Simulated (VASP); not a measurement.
# How smearing change a VASP run on Rb2CuNCl6, part 3 of 4

A convergence test on Rb2CuNCl6: the smearing. The atoms are off their equilibrium sites, so that forces can be compared too. The series runs use PBE, on a cell relaxed with PBE. The cell is invented: it takes the structure of a Materials Project entry for Cs2CuAsCl6 (space group 225 there), with some of its atoms replaced by other elements, volume scaled by an estimate. It may not be a known or stable phase. Left out of this account: 2 further runs (self-consistent run: it shows nothing beyond the runs told; self-consistent run: a spoilt try).

VASP 6.6.1; PBE, no spin polarisation; plane waves and PAW (Rb_sv, Cu, Cl, N); invented cell.

Still holding for the runs below: This run has no spin polarisation, although Cu can carry a moment.

So far. Step 3 (Second relaxation): It ends with a largest force of 0.012 eV/Å and a pressure of 0.15 GPa. The volume moved by under 0.01 %: the run met its threshold at the first step. Step 4 (Smearing: ISMEAR = -1, SIGMA = 0.01): The series starts at -2.9789 eV an atom and 0.23 GPa, after 27 cycles in 5.1 min. The entropy term T·S comes to 0.14 meV an atom in size.

### 5. Smearing: ISMEAR = -1, SIGMA = 0.05

INCAR

```
SYSTEM = Rb2CuNCl6
PREC = Accurate
ENCUT = 520
EDIFF = 1E-06
NELM = 100
ISMEAR = -1
SIGMA = 0.05
LREAL = .FALSE.
ALGO = Normal
GGA = PE
NBANDS = 48
LORBIT = 11
LWAVE = .FALSE.
LCHARG = .FALSE.
KPAR = 4
ISIF = 2
```

POSCAR

```
Rb2CuNCl6
1.0
    0.0000000000      4.8164154268      4.8164154268
    4.8164154268      0.0000000000      4.8164154268
    4.8164154268      4.8164154268      0.0000000000
Rb Cu Cl N
2 1 6 1
Direct
    0.7521530000      0.7454630000      0.7588560000
    0.2476110000      0.2451420000      0.2511600000
    0.5018540000      0.5019570000      0.4879290000
    0.7510290000      0.2401750000      0.2574910000
    0.2499980000      0.2554020000      0.7451750000
    0.2487820000      0.7522080000      0.7522220000
    0.2445870000      0.7426180000      0.2548610000
    0.7518600000      0.2497790000      0.7537130000
    0.7599840000      0.7457020000      0.2528220000
   -0.0062960000     -0.0021070000      0.0036180000
```

KPOINTS

```
Automatic mesh
0
Gamma
5 5 5
0 0 0
```

PAW data sets: Rb_sv, Cu, Cl and N (PBE family, release 64).

Started as:

```sh
$ mpirun -np 4 vasp_std
```

What it wrote:

```text
[... set-up lines as in an earlier step ...]
 entering main loop
       N       E                     dE             d eps       ncg     rms          rms(c)
DAV:   1     0.714747071243E+03    0.71475E+03   -0.32853E+04  6048   0.151E+03
DAV:   2     0.707390572103E+02   -0.64401E+03   -0.60444E+03  6608   0.351E+02
DAV:   3    -0.306148588106E+02   -0.10135E+03   -0.98376E+02  8456   0.145E+02
DAV:   4    -0.363627690285E+02   -0.57479E+01   -0.56815E+01  8272   0.340E+01
[...]
DAV:  22    -0.297957337089E+02    0.25742E-04   -0.30029E-05  9680   0.106E-01    0.335E-02
DAV:  23    -0.297957264387E+02    0.72702E-05   -0.31270E-05  9608   0.872E-02    0.856E-03
DAV:  24    -0.297957255864E+02    0.85228E-06   -0.95113E-06  7880   0.185E-02
   1 F= -.29795726E+02 E0= -.29790793E+02  d E =-.986476E-02
```

The job ended after 4.1 min (4 MPI ranks of Intel Xeon 6975P-C (Granite Rapids), shared host; peak memory 3.2 GiB; 16 min of CPU time).

Parts of OUTCAR (step 5):

```text
  Total        0.3556696      0.3884468      0.2953008     -0.0372366      0.1207701      0.0105400
  in kB        2.5500899      2.7850969      2.1172560     -0.2669799      0.8659012      0.0755702
  external PRESSURE =       2.4841476 kB  Pullay stress =       0.0000000 kB

 POSITION                                       TOTAL-FORCE (eV/Angst)
 -----------------------------------------------------------------------------------
      7.24543      7.27765      7.21314         0.016401     -0.051588     -0.020690
      2.39040      2.40229      2.37330        -0.030910      0.032274      0.027693
      4.76770      4.76721      4.83477         0.211628      0.194907     -0.124330
      2.39697      4.85745      4.77405        -0.263947     -0.052055      0.067656
      4.81919      4.79317      2.43422         0.002286      0.096964     -0.167843
      7.24596      4.82125      4.82118         0.163469      0.003383      0.026089
      4.80427      2.40555      4.75479         0.000627     -0.188823      0.171955
      4.83323      7.25147      4.82431        -0.000663      0.251376     -0.049819
      4.80931      4.87809      7.25201         0.015309     -0.142863      0.220197
      4.82369      4.80352      9.59236        -0.114201     -0.143577     -0.150909
 -----------------------------------------------------------------------------------
    total drift:                                0.000089      0.000185     -0.000918

  FREE ENERGIE OF THE ION-ELECTRON SYSTEM (eV)
  ---------------------------------------------------
  free  energy   TOTEN  =       -29.7957255864 eV

  energy  without entropy=      -29.7858608270  energy(sigma->0) =      -29.79079321

[... 2 parts as in an earlier step ...]

[... 1 further part left out ...]
[key lines of the parts left out:]
E-fermi :   1.3481
```

Against the run before the energy at zero width moves by -0.22 meV an atom and the pressure by +0.02 GPa, after 24 cycles in 4.1 min. The entropy term T·S comes to 0.99 meV an atom in size.

### 6. Smearing: ISMEAR = -1, SIGMA = 0.1

Changes to INCAR since step 5:

```diff
@@ -6,3 +6,3 @@
 ISMEAR = -1
-SIGMA = 0.05
+SIGMA = 0.1
 LREAL = .FALSE.
```

POSCAR is that of step 5.

KPOINTS is that of step 5.

Started as:

```sh
$ mpirun -np 4 vasp_std
```

What it wrote:

```text
[... set-up lines as in an earlier step ...]
 entering main loop
       N       E                     dE             d eps       ncg     rms          rms(c)
DAV:   1     0.714721877857E+03    0.71472E+03   -0.32853E+04  6048   0.151E+03
DAV:   2     0.707161913471E+02   -0.64401E+03   -0.60446E+03  6608   0.351E+02
DAV:   3    -0.307975682980E+02   -0.10151E+03   -0.98383E+02  8456   0.145E+02
DAV:   4    -0.365451409862E+02   -0.57476E+01   -0.56761E+01  8272   0.340E+01
[...]
DAV:  24    -0.298129970309E+02    0.19498E-04   -0.14995E-05  7800   0.931E-02    0.276E-02
DAV:  25    -0.298129875289E+02    0.95020E-05   -0.20323E-05  8528   0.115E-01    0.677E-03
DAV:  26    -0.298129877118E+02   -0.18284E-06   -0.45879E-06  6960   0.127E-02
   1 F= -.29812988E+02 E0= -.29785839E+02  d E =-.542981E-01
```

Wall time 4.2 min (4 MPI ranks); peak memory 3.2 GiB.

OUTCAR, selected parts (step 6):

```text
  Total        0.3416148      0.3792754      0.2990615     -0.0369091      0.1178936      0.0099631
  in kB        2.4493194      2.7193393      2.1442196     -0.2646318      0.8452770      0.0714339
  external PRESSURE =       2.4376261 kB  Pullay stress =       0.0000000 kB

 POSITION                                       TOTAL-FORCE (eV/Angst)
 -----------------------------------------------------------------------------------
      7.24543      7.27765      7.21314         0.016358     -0.051608     -0.020701
      2.39040      2.40229      2.37330        -0.030857      0.032259      0.027667
      4.76770      4.76721      4.83477         0.212762      0.196105     -0.125603
      2.39697      4.85745      4.77405        -0.254294     -0.051970      0.067884
      4.81919      4.79317      2.43422         0.001912      0.096131     -0.156734
      7.24596      4.82125      4.82118         0.154128      0.003171      0.026794
      4.80427      2.40555      4.75479         0.000261     -0.178653      0.171622
      4.83323      7.25147      4.82431        -0.000903      0.243288     -0.048525
      4.80931      4.87809      7.25201         0.015150     -0.141671      0.211396
      4.82369      4.80352      9.59236        -0.114518     -0.147052     -0.153800
 -----------------------------------------------------------------------------------
    total drift:                                0.000189      0.000319     -0.000997

  FREE ENERGIE OF THE ION-ELECTRON SYSTEM (eV)
  ---------------------------------------------------
  free  energy   TOTEN  =       -29.8129877118 eV

  energy  without entropy=      -29.7586895855  energy(sigma->0) =      -29.78583865

[... 2 parts as in an earlier step ...]

[... 1 further part left out ...]
[key lines of the parts left out:]
E-fermi :   1.3253
```

Against the run before the energy at zero width moves by +0.50 meV an atom while the pressure stays within 0.01 GPa, after 26 cycles in 4.2 min. The entropy term T·S comes to 5.43 meV an atom in size.

### 7. Smearing: ISMEAR = -1, SIGMA = 0.2

Changes to INCAR since step 6:

```diff
@@ -6,3 +6,3 @@
 ISMEAR = -1
-SIGMA = 0.1
+SIGMA = 0.2
 LREAL = .FALSE.
```

POSCAR is that of step 6.

KPOINTS is that of step 6.

Started as:

```sh
$ mpirun -np 4 vasp_std
```

What it wrote:

```text
[... set-up lines as in an earlier step ...]
 entering main loop
       N       E                     dE             d eps       ncg     rms          rms(c)
DAV:   1     0.714611628029E+03    0.71461E+03   -0.32853E+04  6048   0.151E+03
DAV:   2     0.706172644346E+02   -0.64399E+03   -0.60443E+03  6608   0.351E+02
DAV:   3    -0.312187209540E+02   -0.10184E+03   -0.98440E+02  8456   0.145E+02
DAV:   4    -0.369474741627E+02   -0.57288E+01   -0.56508E+01  8272   0.340E+01
[...]
DAV:  32    -0.299244324773E+02    0.64969E-04   -0.93793E-05  8512   0.266E-01    0.286E-02
DAV:  33    -0.299244274501E+02    0.50272E-05   -0.39652E-05  9328   0.849E-02    0.163E-02
DAV:  34    -0.299244281927E+02   -0.74267E-06   -0.34371E-06  5704   0.861E-03
   1 F= -.29924428E+02 E0= -.29746887E+02  d E =-.355082E+00
```

It took 5.4 min on 4 MPI ranks; peak memory 3.2 GiB; 22 min of CPU time.

OUTCAR, selected parts (step 7):

```text
  Total        0.6795947      0.7198352      0.6729645     -0.0356256      0.0988327      0.0051683
  in kB        4.8725773      5.1610953      4.8250401     -0.2554296      0.7086132      0.0370558
  external PRESSURE =       4.9529042 kB  Pullay stress =       0.0000000 kB

 POSITION                                       TOTAL-FORCE (eV/Angst)
 -----------------------------------------------------------------------------------
      7.24543      7.27765      7.21314         0.016456     -0.051547     -0.020980
      2.39040      2.40229      2.37330        -0.030790      0.032160      0.027295
      4.76770      4.76721      4.83477         0.213399      0.197148     -0.124581
      2.39697      4.85745      4.77405        -0.216596     -0.049669      0.070496
      4.81919      4.79317      2.43422         0.000989      0.095395     -0.108987
      7.24596      4.82125      4.82118         0.114464      0.004807      0.030630
      4.80427      2.40555      4.75479        -0.000093     -0.136902      0.172191
      4.83323      7.25147      4.82431        -0.001357      0.207266     -0.042700
      4.80931      4.87809      7.25201         0.015179     -0.136372      0.163182
      4.82369      4.80352      9.59236        -0.111652     -0.162287     -0.166545
 -----------------------------------------------------------------------------------
    total drift:                                0.000249      0.000467     -0.000789

  FREE ENERGIE OF THE ION-ELECTRON SYSTEM (eV)
  ---------------------------------------------------
  free  energy   TOTEN  =       -29.9244281927 eV

  energy  without entropy=      -29.5693458689  energy(sigma->0) =      -29.74688703

[... 2 parts as in an earlier step ...]

[... 1 further part left out ...]
[key lines of the parts left out:]
E-fermi :   1.3777
```

Against the run before the energy at zero width moves by +3.90 meV an atom and the pressure by +0.25 GPa, after 34 cycles in 5.4 min. The entropy term T·S comes to 35.51 meV an atom in size.

### 8. Smearing: ISMEAR = -1, SIGMA = 0.5

Changes to INCAR since step 7:

```diff
@@ -6,3 +6,3 @@
 ISMEAR = -1
-SIGMA = 0.2
+SIGMA = 0.5
 LREAL = .FALSE.
```

POSCAR is that of step 7.

KPOINTS is that of step 7.

Started as:

```sh
$ mpirun -np 4 vasp_std
```

What it wrote:

```text
[... set-up lines as in an earlier step ...]
 entering main loop
       N       E                     dE             d eps       ncg     rms          rms(c)
DAV:   1     0.713796588681E+03    0.71380E+03   -0.32853E+04  6048   0.151E+03
DAV:   2     0.698167407803E+02   -0.64398E+03   -0.60430E+03  6608   0.351E+02
DAV:   3    -0.330903393483E+02   -0.10291E+03   -0.98935E+02  8456   0.145E+02
DAV:   4    -0.387780760029E+02   -0.56877E+01   -0.56105E+01  8272   0.339E+01
[...]
DAV:  34    -0.311928008830E+02    0.53733E-04   -0.10142E-04  9376   0.137E-01    0.483E-02
DAV:  35    -0.311927943358E+02    0.65472E-05   -0.38471E-05  9208   0.941E-02    0.945E-03
DAV:  36    -0.311927950999E+02   -0.76406E-06   -0.31350E-06  5632   0.250E-02
   1 F= -.31192795E+02 E0= -.29543688E+02  d E =-.329822E+01
```

Run time: 5.9 min. Hardware: 4 MPI ranks; peak memory 3.2 GiB.

From OUTCAR (step 8):

```text
  Total        2.6002750      2.6393108      2.6392185     -0.0317481     -0.0016431     -0.0179564
  in kB       18.6435256     18.9234063     18.9227443     -0.2276287     -0.0117806     -0.1287446
  external PRESSURE =      18.8298921 kB  Pullay stress =       0.0000000 kB

 POSITION                                       TOTAL-FORCE (eV/Angst)
 -----------------------------------------------------------------------------------
      7.24543      7.27765      7.21314         0.017156     -0.050663     -0.022039
      2.39040      2.40229      2.37330        -0.031256      0.031149      0.025439
      4.76770      4.76721      4.83477         0.202314      0.193348     -0.097357
      2.39697      4.85745      4.77405         0.000331     -0.039324      0.075378
      4.81919      4.79317      2.43422         0.002679      0.097733      0.063344
      7.24596      4.82125      4.82118        -0.114425      0.009263      0.042233
      4.80427      2.40555      4.75479        -0.002033      0.066566      0.175856
      4.83323      7.25147      4.82431         0.000831     -0.029356     -0.029030
      4.80931      4.87809      7.25201         0.013585     -0.120519     -0.106476
      4.82369      4.80352      9.59236        -0.089183     -0.158196     -0.127348
 -----------------------------------------------------------------------------------
    total drift:                                0.000333      0.000536     -0.001083

  FREE ENERGIE OF THE ION-ELECTRON SYSTEM (eV)
  ---------------------------------------------------
  free  energy   TOTEN  =       -31.1927950999 eV

  energy  without entropy=      -27.8945799572  energy(sigma->0) =      -29.54368753

[... 2 parts as in an earlier step ...]

[... 1 further part left out ...]
[key lines of the parts left out:]
E-fermi :   1.7961
```

Against the run before the energy at zero width moves by +20.32 meV an atom and the pressure by +1.39 GPa, after 36 cycles in 5.9 min. The entropy term T·S comes to 329.82 meV an atom in size.

### 9. Smearing: ISMEAR = 1, SIGMA = 0.01

Changes to INCAR since step 8:

```diff
@@ -5,4 +5,4 @@
 NELM = 100
-ISMEAR = -1
-SIGMA = 0.5
+ISMEAR = 1
+SIGMA = 0.01
 LREAL = .FALSE.
```

POSCAR is that of step 8.

KPOINTS is that of step 8.

Started as:

```sh
$ mpirun -np 4 vasp_std
```

What it wrote:

```text
[... set-up lines as in an earlier step ...]
 entering main loop
       N       E                     dE             d eps       ncg     rms          rms(c)
DAV:   1     0.714756224585E+03    0.71476E+03   -0.32853E+04  6048   0.151E+03
DAV:   2     0.707466702518E+02   -0.64401E+03   -0.60436E+03  6608   0.351E+02
DAV:   3    -0.304991314731E+02   -0.10125E+03   -0.98376E+02  8456   0.145E+02
DAV:   4    -0.362368637835E+02   -0.57377E+01   -0.56722E+01  8272   0.340E+01
[...]
DAV:  22    -0.297882378442E+02    0.11789E-04   -0.61976E-05  8480   0.178E-01    0.168E-02
DAV:  23    -0.297882364018E+02    0.14425E-05   -0.14263E-05  8192   0.327E-02    0.610E-03
DAV:  24    -0.297882361343E+02    0.26744E-06   -0.10413E-06  4336   0.316E-02
   1 F= -.29788236E+02 E0= -.29788175E+02  d E =-.182889E-03
```

Elapsed: 3.8 min, on 4 MPI ranks; peak memory 3.2 GiB.

OUTCAR, selected parts (step 9):

```text
  Total        0.3512234      0.3441561      0.1688296     -0.0385888      0.1190068      0.0109292
  in kB        2.5182117      2.4675401      1.2104792     -0.2766750      0.8532587      0.0783607
  external PRESSURE =       2.0654103 kB  Pullay stress =       0.0000000 kB

 POSITION                                       TOTAL-FORCE (eV/Angst)
 -----------------------------------------------------------------------------------
      7.24543      7.27765      7.21314         0.016374     -0.051671     -0.020681
      2.39040      2.40229      2.37330        -0.030898      0.032288      0.027642
      4.76770      4.76721      4.83477         0.211455      0.194161     -0.124609
      2.39697      4.85745      4.77405        -0.272878     -0.051082      0.067300
      4.81919      4.79317      2.43422         0.002061      0.096364     -0.159438
      7.24596      4.82125      4.82118         0.171875      0.004056      0.025805
      4.80427      2.40555      4.75479         0.000789     -0.191679      0.170868
      4.83323      7.25147      4.82431        -0.000350      0.254805     -0.050010
      4.80931      4.87809      7.25201         0.015244     -0.142879      0.212676
      4.82369      4.80352      9.59236        -0.113672     -0.144363     -0.149554
 -----------------------------------------------------------------------------------
    total drift:                                0.000280      0.000446     -0.000879

  FREE ENERGIE OF THE ION-ELECTRON SYSTEM (eV)
  ---------------------------------------------------
  free  energy   TOTEN  =       -29.7882361343 eV

  energy  without entropy=      -29.7880532453  energy(sigma->0) =      -29.78817517

[... 2 parts as in an earlier step ...]

[... 1 further part left out ...]
[key lines of the parts left out:]
E-fermi :   1.3672
```

Against the first of the series the energy at zero width moves by +0.04 meV an atom and the pressure by -0.03 GPa, after 24 cycles in 3.8 min. The entropy term T·S comes to 0.02 meV an atom in size.

### 10. Smearing: ISMEAR = 1, SIGMA = 0.05

Changes to INCAR since step 9:

```diff
@@ -6,3 +6,3 @@
 ISMEAR = 1
-SIGMA = 0.01
+SIGMA = 0.05
 LREAL = .FALSE.
```

POSCAR is that of step 9.

KPOINTS is that of step 9.

Started as:

```sh
$ mpirun -np 4 vasp_std
```

What it wrote:

```text
[... set-up lines as in an earlier step ...]
 entering main loop
       N       E                     dE             d eps       ncg     rms          rms(c)
DAV:   1     0.714755741578E+03    0.71476E+03   -0.32853E+04  6048   0.151E+03
DAV:   2     0.707465948242E+02   -0.64401E+03   -0.60440E+03  6608   0.351E+02
DAV:   3    -0.305018725747E+02   -0.10125E+03   -0.98377E+02  8456   0.145E+02
DAV:   4    -0.362421705395E+02   -0.57403E+01   -0.56743E+01  8272   0.340E+01
[...]
DAV:  25    -0.297892944181E+02    0.32679E-05   -0.74818E-05  7984   0.195E-01    0.198E-02
DAV:  26    -0.297892912013E+02    0.32168E-05   -0.13853E-05  7448   0.685E-02    0.612E-03
DAV:  27    -0.297892908261E+02    0.37517E-06   -0.43569E-06  5400   0.556E-02
   1 F= -.29789291E+02 E0= -.29788805E+02  d E =-.145732E-02
```

Elapsed: 4.5 min, on 4 MPI ranks; peak memory 3.2 GiB; 18 min of CPU time.

OUTCAR, selected parts (step 10):

```text
  Total        0.3616438      0.3793482      0.2558983     -0.0378779      0.1204674      0.0107889
  in kB        2.5929242      2.7198615      1.8347473     -0.2715779      0.8637306      0.0773545
  external PRESSURE =       2.3825110 kB  Pullay stress =       0.0000000 kB

 POSITION                                       TOTAL-FORCE (eV/Angst)
 -----------------------------------------------------------------------------------
      7.24543      7.27765      7.21314         0.016434     -0.051570     -0.020720
      2.39040      2.40229      2.37330        -0.030923      0.032307      0.027653
      4.76770      4.76721      4.83477         0.211330      0.194377     -0.124146
      2.39697      4.85745      4.77405        -0.268516     -0.051643      0.067609
      4.81919      4.79317      2.43422         0.002285      0.096930     -0.166069
      7.24596      4.82125      4.82118         0.167870      0.003701      0.025974
      4.80427      2.40555      4.75479         0.000724     -0.191114      0.171694
      4.83323      7.25147      4.82431        -0.000503      0.253801     -0.050079
      4.80931      4.87809      7.25201         0.015269     -0.143040      0.218709
      4.82369      4.80352      9.59236        -0.113970     -0.143748     -0.150627
 -----------------------------------------------------------------------------------
    total drift:                                0.000119      0.000043     -0.000911

  FREE ENERGIE OF THE ION-ELECTRON SYSTEM (eV)
  ---------------------------------------------------
  free  energy   TOTEN  =       -29.7892908261 eV

  energy  without entropy=      -29.7878335022  energy(sigma->0) =      -29.78880505

[... 2 parts as in an earlier step ...]

[... 1 further part left out ...]
[key lines of the parts left out:]
E-fermi :   1.3637
```

Against the run before the energy at zero width moves by -0.06 meV an atom and the pressure by +0.03 GPa, after 27 cycles in 4.5 min. The entropy term T·S comes to 0.15 meV an atom in size.

(Part 3 of 4 ends here.)

[Lines on the potential files, build, host, timing and source positions are cut from VASP's logs without a mark.]

[Logs are printed without paths, hosts, clocks, repeated set-up lines and the standing remarks that a program may print on its own settings, such as how far it seeks lower states.]

[Hosts, paths, dates, database ids (printed as entryN), source tags and the programs' standing remarks are cut or masked in the printed files.]

[A measured line is paired with the nearest computed mode of its activity, which favours agreement.]

[In band tables of VASP the shares of atoms and orbitals are scaled to a sum of 1 inside the atoms' spheres.]
